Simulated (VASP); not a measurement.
# AlRh (Pm-3m) in VASP: notebook, part 2 of 2

VASP 6.6.1. The steps go on from the part before.

## Step 3: Relaxation of cell and atoms, PBEsol, target pressure 10 GPa, at which the enthalpy is minimised

INCAR

```
SYSTEM = AlRh
PREC = Accurate
ENCUT = 600
EDIFF = 1E-6
ISMEAR = -1
SIGMA = 0.08
LREAL = .False.
LASPH = .True.
NELM = 80
ALGO = Normal
ISIF = 3
LWAVE = .False.
LCHARG = .False.
GGA = PS
IBRION = 2
NSW = 100
EDIFFG = -0.002
PSTRESS = 100.0
```

KPOINTS

```
regular mesh
0
Gamma
  16 16 16
  0 0 0
```

POSCAR

```
AlRh
1.0
    2.9723302867      0.0000000000      0.0000000000
    0.0000000000      2.9723302867      0.0000000000
    0.0000000000      0.0000000000      2.9723302867
Al Rh
1 1
Direct
    0.0000000000      0.0000000000      0.0000000000
    0.5000000000      0.5000000000      0.5000000000
```

Potentials or basis: VASP PAW PBE potentials, release 64 (Al, Rh_pv).

Started as:

```bash
$ cat potpaw_PBE.64/Al/POTCAR potpaw_PBE.64/Rh_pv/POTCAR > POTCAR
$ mpirun -np 1 vasp_std > vasp.out
```

OUTCAR:

```text
SYSTEM = AlRh
   PREC = Accurate
   ENCUT = 600
   EDIFF = 1E-6
   ISMEAR = -1
   LREAL = .False.
   LASPH = .True.
   NELM = 80
   ISIF = 3
   GGA = PS
   IBRION = 2
   NSW = 100
   EDIFFG = -0.002
   PSTRESS = 100.0

 ion  position               nearest neighbor table
   1  0.000  0.000  0.000-   2 2.57   2 2.57   2 2.57   2 2.57   2 2.57   2 2.57   2 2.57   2 2.57

   2  0.500  0.500  0.500-   1 2.57   1 2.57   1 2.57   1 2.57   1 2.57   1 2.57   1 2.57   1 2.57

  LATTYP: Found a simple cubic cell.
 ALAT       =     2.9723302867

  Lattice vectors:

 A1 = (   2.9723302867,   0.0000000000,   0.0000000000)
 A2 = (   0.0000000000,   2.9723302867,   0.0000000000)
 A3 = (   0.0000000000,   0.0000000000,   2.9723302867)

Analysis of symmetry for initial positions (statically):
=====================================================================
 Subroutine PRICEL returns:
 Original cell was already a primitive cell.

 Routine SETGRP: Setting up the symmetry group for a
 simple cubic supercell.

 Subroutine GETGRP returns: Found 48 space group operations
 (whereof 48 operations were pure point group operations)
 out of a pool of 48 trial point group operations.

The static configuration has the point symmetry O_h .

Analysis of symmetry for dynamics (positions and initial velocities):
[... 168 lines left out ...]
  Total        0.0055317      0.0055317      0.0055317     -0.0000000      0.0000000     -0.0000000
  in kB        0.3375051      0.3375051      0.3375051     -0.0000000      0.0000000     -0.0000000
  external PRESSURE =     -99.6624949 kB  Pullay stress =     100.0000000 kB
[... 291 lines left out ...]
--------------------------------------- Ionic step        9  -------------------------------------------

 number of electron      18.0000004 magnetization

 Free energy of the ion-electron system (eV)
  ---------------------------------------------------
  ext. energy  EPLUGINS =         0.00000000
  ---------------------------------------------------
  free energy    TOTEN  =       -14.38300402 eV

  energy without entropy =      -14.37242200  energy(sigma->0) =      -14.37771301

 E-fermi :  12.3544     XC(G=0): -13.0203

 val. band max:       12.3542702132   @ k =   0.5000   0.4375   0.1875
 cond. band min:      12.3796137909   @ k =   0.5000   0.3750   0.1250
 fundamental gap:      0.0253435776
 Fermi energy:        12.3543644889

 k-point     1 :       0.0000    0.0000    0.0000
  band No.  band energies     occupation
      1     -34.4927      2.00000
      2     -34.4927      2.00000
      3     -34.4927      2.00000
      4       1.0813      2.00000
      5       6.9744      2.00000
      6       6.9744      2.00000
      7      10.5172      2.00000
      8      10.5172      2.00000
      9      10.5172      2.00000
     10      17.5141      0.00000
     11      17.5141      0.00000
     12      17.5141      0.00000
     13      22.1077      0.00000
[... 354 lines left out ...]
  band No.  band energies     occupation
      1     -34.6691      2.00000
      2     -34.5031      2.00000
      3     -34.4753      2.00000
      4       5.2359      2.00000
      5       5.3861      2.00000
      6       7.8853      2.00000
      7       8.9501      2.00000
      8       8.9524      2.00000
      9      10.4873      2.00000
     10      12.6451      0.05143
     11      18.8942      0.00000
     12      20.9154      0.00000
     13      23.1508      0.00000

 [... further k-points ...]
[... 5 lines left out ...]
  --------------------------------------------------------------------------------------
  -------------------------------------------------------------------------------------
  Total        1.5735246      1.5735246      1.5735246     -0.0000000     -0.0000000      0.0000000
  in kB      100.1817325    100.1817325    100.1817325     -0.0000000     -0.0000000      0.0000000
  external PRESSURE =       0.1817325 kB  Pullay stress =     100.0000000 kB
[... 21 lines left out ...]
  energy  without entropy=      -14.3724220003  energy(sigma->0) =      -14.37771301

  enthalpy is  TOTEN    =       -12.8123338744 eV   P V=        1.5706701428

 reached required accuracy - stopping structural energy minimisation
```

Run time: 2.4 min. Hardware: 1 thread of Intel Xeon Platinum 8259CL at 2.50GHz (Skylake/Cascade Lake), shared host; peak memory 0.2 GiB.

What came out:

```
Free energy                                                : -14.3830 eV
Relaxed volume                                             : 12.58 Å³/atom
Relaxed cell                                               : a = 2.930 Å, b = 2.930 Å, c = 2.930 Å, α = 90.00°, β = 90.00°, γ = 90.00°
Space group after relaxing (to 0.1 Å)                      : Pm-3m (No. 221)
Energy change on relaxing (the run minimises the enthalpy) : +16.5 meV/atom
Ionic steps                                                : 9
Pressure after relaxing                                    : 10.0 GPa
Band gap on the k mesh                                     : zero (bands 9 and 10 overlap by 2.72 eV)
```

The path:
```
step  energy change (eV)  largest force (eV/Å)  pressure (GPa)  volume (Å³)
   1              0.0000                0.0000            0.03        26.26
   2              0.2815                0.0000           33.76        23.28
   3              0.0313                0.0000            9.78        25.19
   4              0.0326                0.0000            9.91        25.17
   5              0.0340                0.0000           10.13        25.15
   6              0.0320                0.0000            9.83        25.18
   7              0.0328                0.0000            9.96        25.17
   8              0.0331                0.0000           10.03        25.16
   9              0.0330                0.0000           10.02        25.16
```

Final structure:
```xyz
2
Lattice="2.9304 0.0000 0.0000 0.0000 2.9304 0.0000 0.0000 0.0000 2.9304" Properties=species:S:1:pos:R:3 pbc="T T T"
Al    0.0000    0.0000    0.0000
Rh    1.4652    1.4652    1.4652
```

Caveat: the cell is relaxed towards a set pressure, so the run minimises the enthalpy, not the energy; the PAW data sets were made with another functional, which shifts forces and pressure a little.

## Step 4: Relaxation of cell and atoms, PBEsol, target pressure 15 GPa, at which the enthalpy is minimised

INCAR: that of step 3 with these lines changed.

```diff
@@ -17,2 +17,2 @@
 EDIFFG = -0.002
-PSTRESS = 100.0
+PSTRESS = 150.0
```

KPOINTS is that of step 3.

POSCAR is that of step 3.

Started as:

```bash
$ cat potpaw_PBE.64/Al/POTCAR potpaw_PBE.64/Rh_pv/POTCAR > POTCAR
$ mpirun -np 1 vasp_std > vasp.out
```

It took 3.2 min on 1 thread of Intel Xeon Platinum 8259CL at 2.50GHz (Skylake/Cascade Lake), shared host; peak memory 0.2 GiB.

It converged, with:

```
Free energy                                                : -14.3468 eV
Relaxed volume                                             : 12.35 Å³/atom
Relaxed cell                                               : a = 2.912 Å, b = 2.912 Å, c = 2.912 Å, α = 90.00°, β = 90.00°, γ = 90.00°
Space group after relaxing (to 0.1 Å)                      : Pm-3m (No. 221)
Energy change on relaxing (the run minimises the enthalpy) : +34.6 meV/atom
Ionic steps                                                : 13
Pressure after relaxing                                    : 15.0 GPa
Band gap on the k mesh                                     : zero (bands 9 and 10 overlap by 2.80 eV)
```

The path:
| step | energy change (eV) | largest force (eV/Å) | pressure (GPa) | volume (Å³) |
| --- | --- | --- | --- | --- |
| 1 | 0.0000 | 0.0000 | 0.03 | 26.26 |
| 2 | 0.6827 | 0.0000 | 58.86 | 21.87 |
| 3 | 0.0635 | 0.0000 | 14.32 | 24.76 |
| 4 | 0.0682 | 0.0000 | 14.94 | 24.71 |
| 5 | 0.0711 | 0.0000 | 15.26 | 24.68 |
| 6 | 0.0652 | 0.0000 | 14.50 | 24.74 |
| 7 | 0.0690 | 0.0000 | 15.03 | 24.70 |
| 8 | 0.0688 | 0.0000 | 14.97 | 24.70 |
| 9 | 0.0689 | 0.0000 | 15.07 | 24.70 |
| 10 | 0.0689 | 0.0000 | 14.93 | 24.70 |
| 11 | 0.0703 | 0.0000 | 15.12 | 24.69 |
| 12 | 0.0694 | 0.0000 | 15.06 | 24.70 |
| 13 | 0.0692 | 0.0000 | 15.01 | 24.70 |

Final structure:
```cif
data_structure
_symmetry_space_group_name_H-M 'P 1'
_symmetry_Int_Tables_number 1
_cell_length_a 2.9123
_cell_length_b 2.9123
_cell_length_c 2.9123
_cell_angle_alpha 90.000
_cell_angle_beta 90.000
_cell_angle_gamma 90.000
_cell_volume 24.70
loop_
_atom_site_label
_atom_site_type_symbol
_atom_site_fract_x
_atom_site_fract_y
_atom_site_fract_z
_atom_site_occupancy
Al1 Al 0.00000 0.00000 0.00000 1
Rh1 Rh 0.50000 0.50000 0.50000 1
```

Levels at points of the mesh, in eV from the Fermi level:
```csv
k point,band 5,band 6,band 7,band 8,band 9,band 10,band 11,band 12,band 13
"(0.00, 0.00, 0.00)",-5.53,-5.53,-1.89,-1.89,-1.89,5.21,5.21,5.21,9.82
"(0.50, 0.00, 0.00)",-6.95,-4.77,-3.55,-3.55,-1.65,0.33,6.47,10.14,10.14
"(0.50, 0.50, 0.00)",-4.98,-3.18,-3.18,-2.77,-2.77,-0.59,3.69,4.93,10.27
"(0.50, 0.50, 0.50)",-6.45,-6.45,-0.50,-0.50,2.08,2.79,2.79,2.79,7.19
```

Caveat: the cell is relaxed towards a set pressure, so the run minimises the enthalpy, not the energy; the PAW data sets were made with another functional, which shifts forces and pressure a little.

## Step 5: Summary

| cell | gap on the mesh (eV) | pressure (GPa) |
| --- | --- | --- |
| relaxed to 7 GPa | none | 7.0 |
| relaxed to 10 GPa | none | 10.0 |
| relaxed to 15 GPa | none | 15.0 |

Alike in all rows: task relaxation of cell and atoms; level PBEsol; potentials or basis VASP PAW PBE potentials, release 64 (Al, Rh_pv); no spin polarisation; k mesh 16 × 16 × 16; cutoff (eV) 600; smearing fermi-dirac 0.08 eV.

Caveats: the cell is relaxed towards a set pressure, so the run minimises the enthalpy, not the energy; the PAW data sets were made with another functional, which shifts forces and pressure a little.

Absolute energies hang on the potentials; compare differences alone.

The gap in the log of VASP goes by the Fermi energy; the results here count the filled bands.